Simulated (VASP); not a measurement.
**ZnWO4: what each functional gives, and what it costs**

How far up the ladder of functionals must one climb to get the gap of ZnWO4 right? The levels: LDA, PBEsol, r2SCAN, TB-mBJ, LAK, HSE06, PBEsol + SOC and TB-mBJ + SOC. The start is a cell from a database of measured crystal structures.

Main program and level: VASP 6.6.1; LDA; plane waves and PAW (Zn, W, O), in the first sound run; inputs show where later runs differ.

**What experiment says.**

“Optical absorption of divalent metal tungstates: Correlation between the band-gap energy and the cation ionic radius” (2008, arxiv:0807.2115) reports for ZnWO4, wolframite, by optical absorption (thin cleaved platelet of Czochralski crystal, 10-30 um thick, 300 K): band gap (direct gap from absorption edge with Urbach fit (lower value of the …) 3.9 eV [Lower end of range, from Urbach-type absorption tail with excitonic effects; reflectance …].

Report form: the programs' logs are mostly left out.

**1. Set-up**

It takes space group P2/c (No. 13, monoclinic). Conventional cell: a = 4.699 Å, b = 5.729 Å, c = 4.937 Å, α = 90.00°, β = 90.61°, γ = 90.00°. Zn has 6 O at 2.03 to 2.23 Å nearest. Nearest to W lie 6 O at 1.80 to 2.14 Å. Nearest to O lie 2 W at 1.92 to 2.14 Å and 1 Zn at 2.03 Å. Nearest to O lie 1 W at 1.80 Å and 2 Zn at 2.09 to 2.23 Å. Farther neighbours and most contacts between anions are not listed.

As a file:

```xyz
12
Lattice="4.6986 0.0000 0.0000 0.0000 5.7293 0.0000 -0.0530 0.0000 4.9364" Properties=species:S:1:pos:R:3 pbc="T T T"
Zn    2.3361    3.9188    1.2341
Zn    2.3096    1.8105    3.7023
W    -0.0132    1.0461    1.2341
W    -0.0397    4.6832    3.7023
O     0.9695    0.6021    4.6220
O     3.6496    0.6021    2.7827
O     3.6761    5.1272    0.3144
O     0.9960    5.1272    2.1538
O     1.1840    2.1640    1.9726
O     3.4881    2.1640    0.4956
O     3.4616    3.5653    2.9638
O     1.1575    3.5653    4.4408
```

**2. Bands with LDA, k 3×3×3**

The mesh alone shows little of the dispersion and can miss band extrema, so KPOINTS_OPT adds a path through the symmetry points after the self-consistent cycle. LDA, the lowest rung, knows the local density alone.

File INCAR:

```
SYSTEM = ZnWO4
PREC = Accurate
ENCUT = 520
EDIFF = 1E-06
NELM = 100
ISMEAR = 0
SIGMA = 0.02
LREAL = .FALSE.
ALGO = Normal
GGA = CA
NBANDS = 70
LASPH = .TRUE.
LORBIT = 11
LWAVE = .FALSE.
LCHARG = .FALSE.
KPAR = 2
NCORE = 4
```

File POSCAR:

```
ZnWO4
1.0
    4.6986000000      0.0000000000      0.0000000000
    0.0000000000      5.7293000000      0.0000000000
   -0.0529884090      0.0000000000      4.9364156144
Zn W O
2 2 8
Direct
    0.5000000000      0.6840000000      0.2500000000
    0.5000000000      0.3160000000      0.7500000000
    0.0000000000      0.1825800000      0.2500000000
    0.0000000000      0.8174200000      0.7500000000
    0.2169000000      0.1051000000      0.9363000000
    0.7831000000      0.1051000000      0.5637000000
    0.7831000000      0.8949000000      0.0637000000
    0.2169000000      0.8949000000      0.4363000000
    0.2565000000      0.3777000000      0.3996000000
    0.7435000000      0.3777000000      0.1004000000
    0.7435000000      0.6223000000      0.6004000000
    0.2565000000      0.6223000000      0.8996000000
```

File KPOINTS:

```
Automatic mesh
0
Gamma
3 3 3
0 0 0
```

File KPOINTS_OPT:

```
Line mode
12
Line-mode
Reciprocal
  0.00000000   0.00000000   0.00000000 GAMMA
  0.00000000   0.00000000   0.50000000 Y

  0.00000000   0.00000000   0.50000000 Y
 -0.49494908   0.00000000   0.50558178 H

 -0.49494908   0.00000000   0.50558178 H
 -0.50000000   0.00000000   0.50000000 C

 -0.50000000   0.00000000   0.50000000 C
 -0.50000000   0.50000000   0.50000000 E

 -0.50000000   0.50000000   0.50000000 E
 -0.50505092   0.50000000   0.49441822 M1

 -0.50505092   0.50000000   0.49441822 M1
 -0.50000000   0.50000000   0.00000000 A

 -0.50000000   0.50000000   0.00000000 A
 -0.50000000   0.00000000   0.00000000 X

 -0.50000000   0.00000000   0.00000000 X
 -0.50505092   0.00000000   0.49441822 H1

 -0.49494908   0.50000000   0.50558178 M
  0.00000000   0.50000000   0.50000000 D

  0.00000000   0.50000000   0.50000000 D
  0.00000000   0.50000000   0.00000000 Z

  0.00000000   0.00000000   0.50000000 Y
  0.00000000   0.50000000   0.50000000 D
```

PAW data sets: Zn, W and O (PBE family, release 64).

Command:

```sh
mpirun -np 8 vasp_std
```

Wall time 2.3 min (8 MPI ranks of AMD EPYC 7R43, shared host); peak memory 1.2 GiB.

Spin-orbit coupling is off here; with elements this heavy it splits and shifts levels by tenths of an eV or more. The PAW data sets were made with PBE, though LDA sets exist; this is a small mismatch. At this level the cell is under a tension of 6.1 GPa, so at these settings it is away from equilibrium. The data set W keeps the semicore shell frozen, which is cheaper and a little less accurate.

This step gave:

- SCF cycles: 15
- electrons: 84
- bands: 70
- irreducible k-points: 10
- symmetry operations: 4
- free energy (TOTEN): -101.4379 eV
- Fermi energy: 1.653 eV
- pressure: -6.143 GPa
- metallic: no
- least gap on mesh and path: 2.762 eV
- least direct gap on mesh and path: 2.762 eV
- valence top at k: 0, 0.5, 0
- conduction bottom at k: 0, 0.5, 0
- least direct gap at k: 0, 0.5, 0

Electronic bands along the path, in eV, zero at the valence-band top; v1 is the highest filled band, c1 the lowest empty one:

```
          point     v4     v3     v2     v1    c1    c2    c3    c4
              Γ  -0.71  -0.37  -0.29  -0.25  3.24  3.69  3.72  3.73
0.45 of the way  -0.67  -0.46  -0.27  -0.04  3.38  3.41  3.59  3.69
              Y  -0.53  -0.53  -0.12  -0.12  3.29  3.29  3.72  3.72
0.55 of the way  -0.58  -0.51  -0.22  -0.17  3.16  3.67  3.69  3.90
              H  -0.43  -0.43  -0.23  -0.22  3.54  3.57  3.82  3.84
0.45 of the way  -0.43  -0.43  -0.23  -0.22  3.55  3.56  3.82  3.83
              C  -0.43  -0.43  -0.22  -0.22  3.56  3.56  3.83  3.83
0.55 of the way  -0.63  -0.63  -0.29  -0.29  3.59  3.59  3.78  3.78
              E  -0.88  -0.88  -0.36  -0.36  3.54  3.54  3.80  3.80
0.55 of the way  -0.88  -0.87  -0.36  -0.35  3.53  3.55  3.80  3.81
             M1  -0.89  -0.87  -0.36  -0.35  3.53  3.56  3.80  3.81
0.55 of the way  -0.84  -0.47  -0.35  -0.31  3.20  3.69  3.88  3.91
              A  -0.68  -0.68  -0.46  -0.24  3.31  3.66  3.73  4.04
0.55 of the way  -0.63  -0.44  -0.43  -0.16  3.37  3.56  3.63  4.01
              X  -0.43  -0.28  -0.21  -0.15  3.47  3.51  3.52  3.96
0.55 of the way  -0.57  -0.45  -0.23  -0.10  3.31  3.59  3.77  3.92
             H1  -0.43  -0.43  -0.23  -0.22  3.54  3.57  3.82  3.84
      jump to M  -0.89  -0.87  -0.36  -0.35  3.53  3.56  3.80  3.81
0.45 of the way  -0.76  -0.45  -0.24  -0.10  3.26  3.38  3.87  3.88
              D  -0.63  -0.63  -0.28  -0.28  3.26  3.26  3.88  3.88
0.45 of the way  -0.79  -0.60  -0.30  -0.22  2.96  3.70  3.86  3.93
              Z  -0.66  -0.53  -0.52   0.00  2.76  3.69  3.84  4.05
      jump to Y  -0.53  -0.53  -0.12  -0.12  3.29  3.29  3.72  3.72
0.55 of the way  -0.58  -0.58  -0.18  -0.18  3.26  3.26  3.93  3.93
              D  -0.63  -0.63  -0.28  -0.28  3.26  3.26  3.88  3.88
```

Of the projections kept (Zn, W, O), the largest for each band there; the rest of the weight can lie on other orbitals:

```csv
point,v4,v3,v2,v1,c1,c2,c3,c4
Γ,O 0.84,O 0.76,O 0.97,O 0.91,W 0.65,W 0.71,W 0.68,W 0.69
Y,O 0.86,O 0.86,O 0.76,O 0.76,W 0.62,W 0.62,W 0.68,W 0.68
H,O 0.74,O 0.74,O 0.89,O 0.88,W 0.68,W 0.68,W 0.71,W 0.71
C,O 0.74,O 0.74,O 0.88,O 0.88,W 0.68,W 0.68,W 0.71,W 0.71
E,O 0.80,O 0.80,O 0.88,O 0.88,W 0.77,W 0.77,W 0.64,W 0.64
M1,O 0.78,O 0.80,O 0.88,O 0.88,W 0.77,W 0.76,W 0.64,W 0.64
```

Force by atom:

```csv
atom,x (eV/Å),y (eV/Å),z (eV/Å),size
Zn1,0.000,-0.137,0.000,0.137
Zn2,0.000,0.137,0.000,0.137
W3,0.000,-0.237,0.000,0.237
W4,0.000,0.237,0.000,0.237
O5,-0.060,-0.001,-0.130,0.143
O6,0.060,-0.001,0.130,0.143
O7,0.060,0.001,0.130,0.143
O8,-0.060,0.001,-0.130,0.143
O9,0.223,0.047,0.195,0.300
O10,-0.223,0.047,-0.195,0.300
O11,-0.223,-0.047,-0.195,0.300
O12,0.223,-0.047,0.195,0.300
```

The gap is 2.76 eV, direct.

**3. Bands with PBEsol, k 3×3×3**

This step: PBEsol; plane waves and PAW (Zn, W, O) (VASP 6.6.1).

PBEsol restores the gradient expansion of exchange and is tuned for the cells of solids.

Edit INCAR of step 2 so:

```diff
@@ -9,3 +9,3 @@
 ALGO = Normal
-GGA = CA
+GGA = PS
 NBANDS = 70
```

POSCAR is that of step 2.

KPOINTS is that of step 2.

KPOINTS_OPT is that of step 2.

Command:

```sh
mpirun -np 8 vasp_std
```

Elapsed: 2.6 min, on 8 MPI ranks; peak memory 1.3 GiB.

The PAW data sets were made with PBE, which is usual practice but a small mismatch for other functionals.

Numbers from this step:

```
free energy (TOTEN)               : -95.7223 eV
Fermi energy                      : 1.940 eV
pressure                          : -1.072 GPa
least gap on mesh and path        : 2.779 eV
least direct gap on mesh and path : 2.779 eV
```

Electronic bands along the path, in eV, zero at the valence-band top; v1 is the highest filled band, c1 the lowest empty one:

| point | v4 | v3 | v2 | v1 | c1 | c2 | c3 | c4 |
| --- | --- | --- | --- | --- | --- | --- | --- | --- |
| Γ | -0.71 | -0.37 | -0.30 | -0.25 | 3.26 | 3.70 | 3.73 | 3.74 |
| 0.45 of the way | -0.68 | -0.47 | -0.28 | -0.04 | 3.39 | 3.43 | 3.60 | 3.70 |
| Y | -0.54 | -0.54 | -0.12 | -0.12 | 3.30 | 3.30 | 3.73 | 3.73 |
| 0.55 of the way | -0.59 | -0.51 | -0.23 | -0.17 | 3.18 | 3.68 | 3.70 | 3.91 |
| H | -0.43 | -0.43 | -0.23 | -0.23 | 3.56 | 3.58 | 3.83 | 3.85 |
| 0.45 of the way | -0.43 | -0.43 | -0.23 | -0.23 | 3.56 | 3.58 | 3.84 | 3.85 |
| C | -0.43 | -0.43 | -0.23 | -0.23 | 3.57 | 3.57 | 3.84 | 3.84 |
| 0.55 of the way | -0.63 | -0.63 | -0.29 | -0.29 | 3.60 | 3.60 | 3.79 | 3.79 |
| E | -0.88 | -0.88 | -0.36 | -0.36 | 3.56 | 3.56 | 3.81 | 3.81 |
| 0.55 of the way | -0.88 | -0.87 | -0.36 | -0.36 | 3.55 | 3.56 | 3.81 | 3.82 |
| M1 | -0.89 | -0.87 | -0.36 | -0.36 | 3.54 | 3.57 | 3.81 | 3.82 |
| 0.55 of the way | -0.84 | -0.47 | -0.36 | -0.31 | 3.21 | 3.71 | 3.89 | 3.91 |
| A | -0.68 | -0.68 | -0.47 | -0.26 | 3.31 | 3.67 | 3.73 | 4.06 |
| 0.55 of the way | -0.63 | -0.45 | -0.43 | -0.17 | 3.38 | 3.57 | 3.63 | 4.02 |
| X | -0.45 | -0.27 | -0.21 | -0.17 | 3.48 | 3.52 | 3.53 | 3.97 |
| 0.55 of the way | -0.58 | -0.45 | -0.23 | -0.11 | 3.33 | 3.60 | 3.78 | 3.93 |
| H1 | -0.43 | -0.43 | -0.23 | -0.23 | 3.56 | 3.58 | 3.83 | 3.85 |
| jump to M | -0.89 | -0.87 | -0.36 | -0.36 | 3.54 | 3.57 | 3.81 | 3.82 |
| 0.45 of the way | -0.76 | -0.46 | -0.24 | -0.10 | 3.28 | 3.39 | 3.88 | 3.89 |
| D | -0.62 | -0.62 | -0.28 | -0.28 | 3.27 | 3.27 | 3.89 | 3.89 |
| 0.45 of the way | -0.80 | -0.60 | -0.31 | -0.22 | 2.97 | 3.71 | 3.87 | 3.94 |
| Z | -0.67 | -0.54 | -0.52 | 0.00 | 2.78 | 3.70 | 3.85 | 4.05 |
| jump to Y | -0.54 | -0.54 | -0.12 | -0.12 | 3.30 | 3.30 | 3.73 | 3.73 |
| 0.55 of the way | -0.59 | -0.59 | -0.17 | -0.17 | 3.27 | 3.27 | 3.94 | 3.94 |
| D | -0.62 | -0.62 | -0.28 | -0.28 | 3.27 | 3.27 | 3.89 | 3.89 |

Of the projections kept (Zn, W, O), the largest for each band there; the rest of the weight can lie on other orbitals:

| point | v4 | v3 | v2 | v1 | c1 | c2 | c3 | c4 |
| --- | --- | --- | --- | --- | --- | --- | --- | --- |
| Γ | O 0.84 | O 0.77 | O 0.97 | O 0.89 | W 0.66 | W 0.71 | W 0.68 | W 0.69 |
| Y | O 0.86 | O 0.86 | O 0.75 | O 0.75 | W 0.62 | W 0.62 | W 0.68 | W 0.68 |
| H | O 0.73 | O 0.74 | O 0.88 | O 0.88 | W 0.68 | W 0.68 | W 0.71 | W 0.71 |
| C | O 0.74 | O 0.74 | O 0.88 | O 0.88 | W 0.68 | W 0.68 | W 0.71 | W 0.71 |
| E | O 0.78 | O 0.78 | O 0.87 | O 0.87 | W 0.77 | W 0.77 | W 0.64 | W 0.64 |
| M1 | O 0.77 | O 0.79 | O 0.87 | O 0.87 | W 0.77 | W 0.76 | W 0.64 | W 0.64 |

Force by atom:

```
atom  x (eV/Å)  y (eV/Å)  z (eV/Å)   size
 Zn1     0.000    -0.135     0.000  0.135
 Zn2     0.000     0.135     0.000  0.135
  W3     0.000    -0.281     0.000  0.281
  W4     0.000     0.281     0.000  0.281
  O5    -0.019    -0.045    -0.122  0.131
  O6     0.019    -0.045     0.122  0.131
  O7     0.019     0.045     0.122  0.131
  O8    -0.019     0.045    -0.122  0.131
  O9     0.204     0.105     0.182  0.293
 O10    -0.204     0.105    -0.182  0.293
 O11    -0.204    -0.105    -0.182  0.293
 O12     0.204    -0.105     0.182  0.293
```

The gap is 2.78 eV, direct. Against LDA that is +0.02 eV; the cost is about the same.

**4. Bands with r2SCAN, k 3×3×3**

This step: r2SCAN; plane waves and PAW (Zn, W, O) (VASP 6.6.1).

r2SCAN adds the kinetic-energy density, costs more than a GGA and is run with LASPH.

Edit INCAR of step 3 so:

```diff
@@ -9,5 +9,5 @@
 ALGO = Normal
-GGA = PS
+METAGGA = R2SCAN
+LASPH = .TRUE.
 NBANDS = 70
-LASPH = .TRUE.
 LORBIT = 11
```

POSCAR is that of step 3.

KPOINTS is that of step 3.

KPOINTS_OPT is that of step 3.

Command:

```sh
mpirun -np 8 vasp_std
```

The job ended after 11 min (8 MPI ranks; peak memory 1.4 GiB).

Electronic bands along the path, in eV, zero at the valence-band top; v1 is the highest filled band, c1 the lowest empty one:

```csv
point,v4,v3,v2,v1,c1,c2,c3,c4
Γ,-0.72,-0.36,-0.32,-0.24,3.65,4.08,4.09,4.09
0.45 of the way,-0.69,-0.46,-0.28,-0.02,3.79,3.83,3.99,4.06
Y,-0.55,-0.55,-0.10,-0.10,3.74,3.74,4.10,4.10
0.55 of the way,-0.58,-0.50,-0.22,-0.17,3.62,4.07,4.08,4.28
H,-0.43,-0.43,-0.24,-0.23,3.95,3.97,4.22,4.24
0.45 of the way,-0.43,-0.43,-0.24,-0.23,3.95,3.96,4.22,4.23
C,-0.43,-0.43,-0.23,-0.23,3.96,3.96,4.23,4.23
0.55 of the way,-0.63,-0.63,-0.29,-0.29,3.97,3.97,4.19,4.19
E,-0.87,-0.87,-0.36,-0.36,3.94,3.94,4.20,4.20
0.55 of the way,-0.87,-0.87,-0.36,-0.36,3.93,3.94,4.20,4.20
M1,-0.88,-0.86,-0.36,-0.36,3.92,3.95,4.20,4.21
0.55 of the way,-0.84,-0.47,-0.36,-0.32,3.58,4.11,4.26,4.30
A,-0.69,-0.67,-0.47,-0.28,3.68,4.02,4.08,4.49
0.55 of the way,-0.62,-0.45,-0.42,-0.19,3.75,3.93,3.99,4.40
X,-0.46,-0.26,-0.21,-0.18,3.85,3.89,3.90,4.34
0.55 of the way,-0.59,-0.46,-0.24,-0.11,3.69,4.00,4.16,4.30
H1,-0.43,-0.43,-0.24,-0.23,3.95,3.97,4.22,4.24
jump to M,-0.88,-0.86,-0.36,-0.36,3.92,3.95,4.20,4.21
0.45 of the way,-0.77,-0.46,-0.25,-0.09,3.69,3.78,4.25,4.27
D,-0.61,-0.61,-0.27,-0.27,3.68,3.68,4.26,4.26
0.45 of the way,-0.80,-0.61,-0.30,-0.20,3.37,4.09,4.27,4.33
Z,-0.68,-0.55,-0.51,0.00,3.19,4.06,4.27,4.39
jump to Y,-0.55,-0.55,-0.10,-0.10,3.74,3.74,4.10,4.10
0.55 of the way,-0.59,-0.59,-0.16,-0.16,3.69,3.69,4.31,4.31
D,-0.61,-0.61,-0.27,-0.27,3.68,3.68,4.26,4.26
```

Of the projections kept (Zn, W, O), the largest for each band there; the rest of the weight can lie on other orbitals:

```
point      v4      v3      v2      v1      c1      c2      c3      c4
    Γ  O 0.83  O 0.80  O 0.97  O 0.85  W 0.69  W 0.71  W 0.73  W 0.71
    Y  O 0.87  O 0.87  O 0.75  O 0.75  W 0.65  W 0.65  W 0.70  W 0.70
    H  O 0.73  O 0.73  O 0.88  O 0.87  W 0.70  W 0.70  W 0.73  W 0.73
    C  O 0.73  O 0.73  O 0.88  O 0.88  W 0.70  W 0.70  W 0.73  W 0.73
    E  O 0.76  O 0.76  O 0.87  O 0.87  W 0.78  W 0.78  W 0.67  W 0.67
   M1  O 0.73  O 0.77  O 0.87  O 0.87  W 0.78  W 0.78  W 0.67  W 0.67
```

The gap is 3.19 eV, direct. Against LDA that is +0.43 eV; this run took 4.7 times the core time.

**5. Bands with TB-mBJ, k 3×3×3**

This step: TB-mBJ; plane waves and PAW (Zn, W, O) (VASP 6.6.1).

TB-mBJ is a local potential fitted to gaps: it costs far less than a hybrid but gives no energy.

Edit INCAR of step 4 so:

```diff
@@ -4,3 +4,3 @@
 EDIFF = 1E-06
-NELM = 100
+NELM = 150
 ISMEAR = 0
@@ -9,3 +9,3 @@
 ALGO = Normal
-METAGGA = R2SCAN
+METAGGA = MBJ
 LASPH = .TRUE.
```

POSCAR is that of step 4.

KPOINTS is that of step 4.

KPOINTS_OPT is that of step 4.

Command:

```sh
mpirun -np 8 vasp_std
```

Wall time 6.2 min (8 MPI ranks); peak memory 1.5 GiB; 39 min of CPU time.

This functional is a potential without an energy, so its energies, forces and stress mean nothing and are not read.

Electronic bands along the path, in eV, zero at the valence-band top; v1 is the highest filled band, c1 the lowest empty one:

```csv
point,v4,v3,v2,v1,c1,c2,c3,c4
Γ,-0.70,-0.47,-0.45,-0.20,4.15,4.45,4.48,4.61
0.45 of the way,-0.74,-0.53,-0.33,-0.02,4.30,4.31,4.48,4.53
Y,-0.64,-0.64,-0.08,-0.08,4.36,4.36,4.51,4.51
0.55 of the way,-0.58,-0.53,-0.25,-0.18,4.24,4.55,4.58,4.72
H,-0.41,-0.41,-0.30,-0.29,4.44,4.46,4.71,4.73
0.45 of the way,-0.41,-0.41,-0.30,-0.29,4.45,4.46,4.72,4.73
C,-0.41,-0.41,-0.29,-0.29,4.45,4.45,4.72,4.72
0.55 of the way,-0.61,-0.61,-0.32,-0.32,4.44,4.44,4.71,4.71
E,-0.75,-0.75,-0.39,-0.39,4.43,4.43,4.69,4.69
0.55 of the way,-0.75,-0.74,-0.39,-0.39,4.42,4.44,4.69,4.69
M1,-0.76,-0.74,-0.39,-0.39,4.42,4.44,4.69,4.69
0.55 of the way,-0.81,-0.53,-0.38,-0.32,4.10,4.55,4.65,4.84
A,-0.69,-0.56,-0.55,-0.43,4.16,4.44,4.48,4.96
0.55 of the way,-0.62,-0.45,-0.42,-0.32,4.21,4.37,4.40,4.85
X,-0.57,-0.35,-0.23,-0.22,4.28,4.33,4.33,4.79
0.55 of the way,-0.60,-0.52,-0.24,-0.18,4.20,4.52,4.59,4.69
H1,-0.41,-0.41,-0.30,-0.29,4.44,4.46,4.71,4.73
jump to M,-0.76,-0.74,-0.39,-0.39,4.42,4.44,4.69,4.69
0.45 of the way,-0.77,-0.50,-0.27,-0.10,4.28,4.33,4.67,4.75
D,-0.56,-0.56,-0.25,-0.25,4.26,4.26,4.69,4.69
0.45 of the way,-0.79,-0.54,-0.29,-0.20,3.97,4.51,4.73,4.78
Z,-0.72,-0.63,-0.46,-0.04,3.82,4.47,4.74,4.81
jump to Y,-0.64,-0.64,-0.08,-0.08,4.36,4.36,4.51,4.51
0.55 of the way,-0.63,-0.63,-0.13,-0.13,4.27,4.27,4.71,4.71
D,-0.56,-0.56,-0.25,-0.25,4.26,4.26,4.69,4.69
```

Of the projections kept (Zn, W, O), the largest for each band there; the rest of the weight can lie on other orbitals:

```csv
point,v4,v3,v2,v1,c1,c2,c3,c4
Γ,O 0.72,O 0.95,O 0.93,O 0.66,W 0.76,W 0.75,W 0.75,W 0.74
Y,O 0.87,O 0.87,O 0.66,O 0.66,W 0.71,W 0.71,W 0.74,W 0.74
H,O 0.68,O 0.68,O 0.78,O 0.78,W 0.74,W 0.74,W 0.74,W 0.74
C,O 0.68,O 0.68,O 0.78,O 0.78,W 0.74,W 0.74,W 0.74,W 0.74
E,O 0.63,O 0.63,O 0.78,O 0.78,W 0.79,W 0.79,W 0.72,W 0.72
M1,O 0.64,O 0.63,O 0.78,O 0.78,W 0.79,W 0.79,W 0.72,W 0.72
```

The gap is 3.82 eV, indirect. Against LDA that is +1.06 eV; this run took 2.7 times the core time.

(Continued in part 2 of 2.)

[Lines on the potential files, build, host, timing and source positions are cut from VASP's logs without a mark.]

[Logs are printed without paths, hosts, clocks, repeated set-up lines and the standing remarks that a program may print on its own settings, such as how far it seeks lower states.]

[Hosts, paths, dates, database ids (printed as entryN), source tags and the programs' standing remarks are cut or masked in the printed files.]

[A measured line is paired with the nearest computed mode of its activity, which favours agreement.]

[In band tables of VASP the shares of atoms and orbitals are scaled to a sum of 1 inside the atoms' spheres.]
